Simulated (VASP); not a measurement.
# Ta2Se with r2SCAN: from relaxation to properties, part 2 of 2

Aim: relax Ta2Se, then compute properties on the relaxed cell. The start is a cell from a database of measured crystal structures.

VASP 6.6.1; r2SCAN; plane waves and PAW (Ta_pv, Se).

So far. Step 6 (Density of states (r2SCAN)): The finer mesh and the other smearing move the Fermi level by +0.04 eV from the 7×7×3 run, a small shift, which tests the Fermi level alone. Of the states within 0.3 eV of the Fermi level, the largest shares in the PAW spheres are Ta d 61 %. The rest lies in smaller channels or between the spheres. Step 7 (Vibrations at Γ (r2SCAN)): The three acoustic modes lie within 0.2 cm⁻¹ of zero, and all others are real.

## (8) Volume scan with r2SCAN

An equation of state needs energies on both sides of the minimum, all on one mesh and cutoff.

INCAR

```
SYSTEM = Ta2Se
PREC = Accurate
ENCUT = 400
EDIFF = 1E-06
NELM = 100
ISMEAR = 0
SIGMA = 0.05
LREAL = .FALSE.
ALGO = Normal
METAGGA = R2SCAN
LASPH = .TRUE.
NBANDS = 34
LORBIT = 11
LWAVE = .FALSE.
LCHARG = .FALSE.
KPAR = 4
ISIF = 2
```

POSCAR

```
Ta2Se
1.0
    3.3128559740      0.0000000000      0.0000000000
    0.0000000000      3.3128559740      0.0000000000
    0.0000000000      0.0000000000     10.0571051422
Ta Se
4 2
Direct
    0.5000000000      0.0000000000      0.7676005595
    0.0000000000      0.5000000000      0.2323994405
    0.5000000000      0.0000000000      0.0738610002
    0.0000000000      0.5000000000      0.9261389998
    0.5000000000      0.0000000000      0.3513758601
    0.0000000000      0.5000000000      0.6486241399
```

KPOINTS

```
Automatic mesh
0
Gamma
7 7 3
0 0 0
```

Potentials, in the order of the species: Ta_pv and Se (PBE family, release 64).

Command:

```
> mpirun -np 4 vasp_std
```

Wall time 24 s (4 MPI ranks of Intel Xeon 6975P-C (Granite Rapids), shared host); peak memory 0.85 GiB; 93 s of CPU time.

The scan keeps the cell's shape and the fractional positions fixed.

Numbers from this step:

```
irreducible k-points    : 20
free energy (TOTEN)     : -225.7999 eV
energy at zero smearing : -225.7972 eV
Fermi energy            : 6.480 eV
pressure                : 11.78 GPa
```

Force by atom:

| atom | x (eV/Å) | y (eV/Å) | z (eV/Å) | size |
| --- | --- | --- | --- | --- |
| Ta1 | 0.000 | 0.000 | -0.363 | 0.363 |
| Ta2 | 0.000 | 0.000 | 0.363 | 0.363 |
| Ta3 | 0.000 | 0.000 | -0.112 | 0.112 |
| Ta4 | 0.000 | 0.000 | 0.112 | 0.112 |
| Se5 | 0.000 | 0.000 | 0.741 | 0.741 |
| Se6 | 0.000 | 0.000 | -0.741 | 0.741 |

The pressure here is 11.78 GPa.

## (9) Volume scan with r2SCAN (run 2)

INCAR is that of step 8.

POSCAR: that of step 8 with these lines changed.

```diff
@@ -2,5 +2,5 @@
 1.0
-    3.3128559740      0.0000000000      0.0000000000
-    0.0000000000      3.3128559740      0.0000000000
-    0.0000000000      0.0000000000     10.0571051422
+    3.3361867143      0.0000000000      0.0000000000
+    0.0000000000      3.3361867143      0.0000000000
+    0.0000000000      0.0000000000     10.1279321598
 Ta Se
```

KPOINTS is that of step 8.

Command:

```
> mpirun -np 4 vasp_std
```

Run time: 24 s. Hardware: 4 MPI ranks; peak memory 0.85 GiB; 93 s of CPU time.

Numbers from this step:

```yaml
free_energy_toten: -225.9414 eV
energy_at_zero_smearing: -225.9387 eV
fermi_energy: 6.284 eV
pressure: 7.450 GPa
```

Force by atom:

| atom | x (eV/Å) | y (eV/Å) | z (eV/Å) | size |
| --- | --- | --- | --- | --- |
| Ta1 | 0.000 | 0.000 | -0.238 | 0.238 |
| Ta2 | 0.000 | 0.000 | 0.238 | 0.238 |
| Ta3 | 0.000 | 0.000 | -0.073 | 0.073 |
| Ta4 | 0.000 | 0.000 | 0.073 | 0.073 |
| Se5 | 0.000 | 0.000 | 0.471 | 0.471 |
| Se6 | 0.000 | 0.000 | -0.471 | 0.471 |

The pressure falls from 11.78 to 7.45 GPa.

The run ends at a pressure of 7.45 GPa, with forces up to 0.47 eV/Å.

## (10) Volume scan with r2SCAN (run 3)

INCAR is that of step 9.

POSCAR: that of step 9 with these lines changed.

```diff
@@ -2,5 +2,5 @@
 1.0
-    3.3361867143      0.0000000000      0.0000000000
-    0.0000000000      3.3361867143      0.0000000000
-    0.0000000000      0.0000000000     10.1279321598
+    3.3591956256      0.0000000000      0.0000000000
+    0.0000000000      3.3591956256      0.0000000000
+    0.0000000000      0.0000000000     10.1977821751
 Ta Se
```

KPOINTS is that of step 9.

Command:

```
> mpirun -np 4 vasp_std
```

Elapsed: 24 s, on 4 MPI ranks; peak memory 0.84 GiB.

The pressure falls from 7.45 to 3.54 GPa.

The run ends at a pressure of 3.54 GPa, with forces up to 0.22 eV/Å.

## (11) Volume scan with r2SCAN (run 4)

INCAR is that of step 10.

POSCAR: that of step 10 with these lines changed.

```diff
@@ -2,5 +2,5 @@
 1.0
-    3.3591956256      0.0000000000      0.0000000000
-    0.0000000000      3.3591956256      0.0000000000
-    0.0000000000      0.0000000000     10.1977821751
+    3.3818935819      0.0000000000      0.0000000000
+    0.0000000000      3.3818935819      0.0000000000
+    0.0000000000      0.0000000000     10.2666881989
 Ta Se
```

KPOINTS is that of step 10.

Command:

```
> mpirun -np 4 vasp_std
```

Elapsed: 25 s, on 4 MPI ranks; peak memory 0.83 GiB.

The pressure falls from 3.54 to 0.02 GPa.

The run ends at a pressure of 0.02 GPa, with forces up to 0.0087 eV/Å.

## (12) Volume scan with r2SCAN (run 5)

INCAR is that of step 11.

POSCAR: that of step 11 with these lines changed.

```diff
@@ -2,5 +2,5 @@
 1.0
-    3.3818935819      0.0000000000      0.0000000000
-    0.0000000000      3.3818935819      0.0000000000
-    0.0000000000      0.0000000000     10.2666881989
+    3.4042908809      0.0000000000      0.0000000000
+    0.0000000000      3.4042908809      0.0000000000
+    0.0000000000      0.0000000000     10.3346814930
 Ta Se
```

KPOINTS is that of step 11.

Command:

```
> mpirun -np 4 vasp_std
```

It took 25 s on 4 MPI ranks; peak memory 0.86 GiB.

The pressure falls from 0.02 to -3.17 GPa.

The run ends at a pressure of -3.17 GPa, with forces up to 0.22 eV/Å.

## (13) Volume scan with r2SCAN (run 6)

INCAR is that of step 12.

POSCAR: that of step 12 with these lines changed.

```diff
@@ -2,5 +2,5 @@
 1.0
-    3.4042908809      0.0000000000      0.0000000000
-    0.0000000000      3.4042908809      0.0000000000
-    0.0000000000      0.0000000000     10.3346814930
+    3.4263972852      0.0000000000      0.0000000000
+    0.0000000000      3.4263972852      0.0000000000
+    0.0000000000      0.0000000000     10.4017916948
 Ta Se
```

KPOINTS is that of step 12.

Command:

```
> mpirun -np 4 vasp_std
```

Wall time 25 s (4 MPI ranks); peak memory 0.84 GiB; 97 s of CPU time.

The pressure falls from -3.17 to -6.04 GPa.

The run ends at a pressure of -6.04 GPa, with forces up to 0.41 eV/Å.

## (14) Volume scan with r2SCAN (run 7)

A prediction first. A parabola through the 6 pressures of evenly scaled cells so far, P = 0.01 -168.0 t +358 t² GPa with t = ln(V/V₁) and V₁ the volume at scale 1, gives -8.56 GPa at t = +0.0583.

INCAR is that of step 13.

POSCAR: that of step 13 with these lines changed.

```diff
@@ -2,5 +2,5 @@
 1.0
-    3.4263972852      0.0000000000      0.0000000000
-    0.0000000000      3.4263972852      0.0000000000
-    0.0000000000      0.0000000000     10.4017916948
+    3.4482220602      0.0000000000      0.0000000000
+    0.0000000000      3.4482220602      0.0000000000
+    0.0000000000      0.0000000000     10.4680469314
 Ta Se
```

KPOINTS is that of step 13.

Command:

```
> mpirun -np 4 vasp_std
```

Run time: 25 s. Hardware: 4 MPI ranks; peak memory 0.87 GiB; 96 s of CPU time.

The pressure falls from -6.04 to -8.63 GPa. The parabola predicted -8.56 GPa, +0.06 GPa off.

## (15) Comparing the runs

Times are for 4 MPI ranks of Intel Xeon 6975P-C (Granite Rapids), shared host. The runs compared:

| no. | volume scale | energy above the lowest point (meV/atom) | pressure (GPa) | time | memory (GiB) |
| --- | --- | --- | --- | --- | --- |
| 1 | 0.94 | 41.58 | 11.78 | 24 s | 0.85 |
| 2 | 0.96 | 17.98 | 7.450 | 24 s | 0.85 |
| 3 | 0.98 | 4.45 | 3.542 | 24 s | 0.84 |
| 4 | 1 | 0 | 0.01733 | 25 s | 0.83 |
| 5 | 1.02 | 3.73 | -3.166 | 25 s | 0.86 |
| 6 | 1.04 | 14.85 | -6.036 | 25 s | 0.84 |
| 7 | 1.06 | 32.63 | -8.626 | 25 s | 0.87 |

## (16) Fit for r2SCAN

This step: Birch-Murnaghan fit, r2SCAN; plane waves and PAW (VASP 6.6.1).

Derived from the runs above.

This step gave:

```yaml
pressure_derivative_of_the_bulk_modulus: 4.151
r_m_s_error_of_the_fit: 1.23e-6 eV/atom
minimum_inside_the_sampled_range: yes
bulk_modulus: 167.0 GPa
equilibrium_volume_of_the_fit: 19.58 Å³/atom
```

Energy above the fitted minimum against volume:

| volume (Å³/atom) | energy above the fitted minimum (eV/atom) |
| --- | --- |
| 18.396 | 0.0416 |
| 18.788 | 0.0180 |
| 19.179 | 0.00446 |
| 19.570 | 3.3e-6 |
| 19.962 | 0.00373 |
| 20.353 | 0.0149 |
| 20.745 | 0.0326 |

The fitted volume lies +0.05 % from the relaxed one. The atoms bear forces along the scan, since they were held; freeing them would lower the modulus.

## (17) Independent-particle dielectric function (r2SCAN)

This step: r2SCAN; plane waves and PAW (Ta_pv, Se) (VASP 6.6.1).

LOPTICS sums transitions from filled to empty bands. The mesh is finer than in the run before. NBANDS is raised for it.

INCAR: that of step 14 with these lines changed.

```diff
@@ -11,3 +11,3 @@
 LASPH = .TRUE.
-NBANDS = 34
+NBANDS = 76
 LORBIT = 11
@@ -16,2 +16,4 @@
 KPAR = 4
-ISIF = 2
+LOPTICS = .TRUE.
+NEDOS = 1500
+CSHIFT = 0.1
```

POSCAR: that of step 14 with these lines changed.

```diff
@@ -2,5 +2,5 @@
 1.0
-    3.4482220602      0.0000000000      0.0000000000
-    0.0000000000      3.4482220602      0.0000000000
-    0.0000000000      0.0000000000     10.4680469314
+    3.3818935819      0.0000000000      0.0000000000
+    0.0000000000      3.3818935819      0.0000000000
+    0.0000000000      0.0000000000     10.2666881989
 Ta Se
```

KPOINTS

```
Automatic mesh
0
Gamma
10 10 4
0 0 0
```

Command:

```
> mpirun -np 4 vasp_std
```

Run time: 1.9 min. Hardware: 4 MPI ranks; peak memory 2.6 GiB.

These are independent-particle spectra without excitons or local fields, and fine structure depends on the mesh and on CSHIFT. The intraband (Drude) part is not in this spectrum.

This step gave:

- bands: 76
- irreducible k-points: 63
- free energy (TOTEN): -226.0601 eV
- energy at zero smearing: -226.0571 eV
- Fermi energy: 5.919 eV
- pressure: -0.1042 GPa

The imaginary dielectric function has structure finer than the step of the table below, so its rows give means over 0.5 eV, whole bins alone (the curve runs from 0 to 25.0 eV). Peaks (eV: height): xx 0.33: 165; zz 0.24: 28.7, 1.43: 22.9, 4.34: 14.5, 5.68: 15.0.

The imaginary dielectric function by photon energy; means over each step:

| photon energy (eV) | xx | zz |
| --- | --- | --- |
| 0.5 | 103 | 19.0 |
| 1.0 | 33.8 | 19.6 |
| 1.5 | 32.6 | 20.1 |
| 2.0 | 15.5 | 14.1 |
| 2.5 | 14.4 | 10.6 |
| 3.0 | 13.2 | 8.64 |
| 3.5 | 11.7 | 12.0 |
| 4.0 | 11.6 | 13.1 |
| 4.5 | 11.8 | 12.3 |
| 5.0 | 10.6 | 9.87 |
| 5.5 | 11.7 | 13.2 |
| 6.0 | 10.0 | 13.1 |
| 6.5 | 9.20 | 11.1 |
| 7.0 | 7.76 | 7.43 |
| 7.5 | 6.67 | 6.22 |
| 8.0 | 5.43 | 6.26 |
| 8.5 | 4.37 | 5.77 |
| 9.0 | 4.08 | 4.03 |
| 9.5 | 4.53 | 4.02 |
| 10.0 | 3.66 | 4.65 |
| 10.5 | 3.16 | 3.94 |
| 11.0 | 3.26 | 3.31 |
| 11.5 | 3.03 | 2.67 |
| 12.0 | 2.99 | 2.52 |
| 12.5 | 2.17 | 2.94 |
| 13.0 | 2.05 | 2.58 |
| 13.5 | 1.92 | 2.02 |
| 14.0 | 1.61 | 1.67 |
| 14.5 | 1.54 | 1.71 |
| 15.0 | 1.59 | 1.74 |
| 15.5 | 1.62 | 1.54 |
| 16.0 | 1.36 | 1.87 |
| 16.5 | 1.14 | 1.29 |
| 17.0 | 0.969 | 1.09 |
| 17.5 | 0.878 | 0.993 |
| 18.0 | 0.729 | 0.891 |
| 18.5 | 0.595 | 0.706 |
| 19.0 | 0.571 | 0.651 |
| 19.5 | 0.449 | 0.522 |
| 20.0 | 0.385 | 0.429 |
| 20.5 | 0.321 | 0.382 |
| 21.0 | 0.289 | 0.317 |
| 21.5 | 0.275 | 0.293 |
| 22.0 | 0.217 | 0.251 |
| 22.5 | 0.207 | 0.212 |
| 23.0 | 0.192 | 0.207 |
| 23.5 | 0.162 | 0.181 |
| 24.0 | 0.117 | 0.145 |
| 24.5 | 0.0980 | 0.116 |

Real dielectric function against photon energy:

| photon energy (eV) | xx | zz |
| --- | --- | --- |
| 0.0 | 194 | 59.9 |
| 0.5 | -20.5 | 25.6 |
| 1.0 | 8.89 | 19.5 |
| 1.5 | -1.66 | 10.8 |
| 2.0 | -1.57 | 8.21 |
| 2.5 | 4.68 | 5.83 |
| 3.0 | 2.41 | 8.48 |
| 3.5 | 4.06 | 10.4 |
| 4.0 | 3.14 | 6.01 |
| 4.5 | 1.58 | 1.87 |
| 5.0 | 2.36 | 4.05 |
| 5.5 | 0.633 | 4.99 |
| 6.0 | -2.21 | -0.370 |
| 6.5 | -0.921 | -2.36 |
| 7.0 | -3.10 | -3.81 |
| 7.5 | -2.93 | -1.96 |
| 8.0 | -2.95 | -1.07 |
| 8.5 | -1.97 | -2.71 |
| 9.0 | -1.73 | -2.08 |
| 9.5 | -1.64 | -1.12 |
| 10.0 | -1.74 | -0.840 |
| 10.5 | -1.24 | -2.44 |
| 11.0 | -1.65 | -1.52 |
| 11.5 | -1.41 | -1.74 |
| 12.0 | -1.51 | -0.816 |
| 12.5 | -1.66 | -0.976 |
| 13.0 | -1.12 | -1.70 |
| 13.5 | -1.41 | -1.40 |
| 14.0 | -1.19 | -1.15 |
| 14.5 | -0.926 | -0.662 |
| 15.0 | -0.721 | -0.970 |
| 15.5 | -1.14 | -0.795 |
| 16.0 | -0.963 | -1.04 |
| 16.5 | -1.02 | -1.25 |
| 17.0 | -0.835 | -0.852 |
| 17.5 | -0.851 | -0.799 |
| 18.0 | -0.701 | -0.865 |
| 18.5 | -0.549 | -0.624 |
| 19.0 | -0.461 | -0.591 |
| 19.5 | -0.480 | -0.545 |
| 20.0 | -0.295 | -0.366 |
| 20.5 | -0.214 | -0.292 |
| 21.0 | -0.134 | -0.213 |
| 21.5 | -0.0687 | -0.117 |
| 22.0 | -0.0167 | -0.0573 |
| 22.5 | 0.0783 | 0.0255 |
| 23.0 | 0.124 | 0.0713 |
| 23.5 | 0.143 | 0.131 |
| 24.0 | 0.213 | 0.173 |
| 24.5 | 0.282 | 0.238 |

Force by atom:

| atom | x (eV/Å) | y (eV/Å) | z (eV/Å) | size |
| --- | --- | --- | --- | --- |
| Ta1 | 0.0000 | 0.0000 | -0.0456 | 0.0456 |
| Ta2 | 0.0000 | 0.0000 | 0.0456 | 0.0456 |
| Ta3 | 0.0000 | 0.0000 | 0.0987 | 0.0987 |
| Ta4 | 0.0000 | 0.0000 | -0.0987 | 0.0987 |
| Se5 | 0.0000 | 0.0000 | -0.0305 | 0.0305 |
| Se6 | 0.0000 | 0.0000 | 0.0305 | 0.0305 |

## (18) A single point (r2SCAN), changed input

A single point gives energy, forces and stress at these settings. Some settings are moved from the usual, to see what they do.

INCAR: that of step 17 with these lines changed.

```diff
@@ -11,3 +11,3 @@
 LASPH = .TRUE.
-NBANDS = 76
+NBANDS = 34
 LORBIT = 11
@@ -16,4 +16,2 @@
 KPAR = 4
-LOPTICS = .TRUE.
-NEDOS = 1500
-CSHIFT = 0.1
+ISIF = 2
```

POSCAR is that of step 17.

KPOINTS

```
Automatic mesh
0
Monkhorst-Pack
5 5 2
0 0 0
```

Command:

```
> mpirun -np 4 vasp_std
```

Wall time 16 s (4 MPI ranks); peak memory 0.78 GiB; 60 s of CPU time.

The run converged; its settings lie outside those of the reference runs, so its numbers are set aside.

Against the sound run on this cell (volume scan with r2SCAN) the energy at zero smearing moves by -5.5 meV an atom and the pressure by -0.14 GPa.

Settings moved from the usual: shifted = True and k-mesh = 5×5×2.

The mesh holds 6 irreducible points against 20.

## (19) Summary of results

| Item | Value |
| --- | --- |
| relaxed volume | 19.57 Å³/atom |
| relaxed conventional cell a, b, c | 3.382, 3.382, 10.267 Å |
| space group after relaxing, within 0.02 Å | P4/nmm (No. 129) |
| band gap | none, a metal |
| DOS at the Fermi level | 4.68 states/eV/cell |
| highest zone-centre mode | 211 cm⁻¹ |
| bulk modulus from the fit | 167 GPa |
| volume from the fit | 19.6 Å³/atom |

What this shows: With r2SCAN, Ta2Se relaxes to 19.57 Å³/atom in space group P4/nmm (held by the symmetry of the run), comes out as a metal and has a bulk modulus of 167 GPa at fixed shape and positions, an upper bound. Against the listed cell the volume lies +4.8 % (a +0.2 %, c +4.4 %). Bands along the symmetry lines (r2SCAN): Of the bands kept, 3 cross the Fermi level on this path. Vibrations at Γ (r2SCAN): The highest mode in this list at Γ, 211.1 cm⁻¹, has its largest share on Ta (64 % of the kinetic energy). Spin-orbit coupling is left out, and with elements this heavy it would split and shift bands near the Fermi level. The k-sampling is coarse for a metal, so the Fermi level, pressures and the shape of the cell carry errors. Modes at Γ alone can't show that the crystal is stable at other wave vectors. The bonds form layers, and without a dispersion term the spacing between them, and what depends on it, is unreliable. No search among competing phases was made, and a listed structure need not be the one stable at ambient conditions. All values are for a static lattice at zero temperature.

[Lines on the potential files, build, host, timing and source positions are cut from VASP's logs without a mark.]

[Logs are printed without paths, hosts, clocks, repeated set-up lines and the standing remarks that a program may print on its own settings, such as how far it seeks lower states.]

[Hosts, paths, dates, database ids (printed as entryN), source tags and the programs' standing remarks are cut or masked in the printed files.]

[A measured line is paired with the nearest computed mode of its activity, which favours agreement.]

[In band tables of VASP the shares of atoms and orbitals are scaled to a sum of 1 inside the atoms' spheres.]
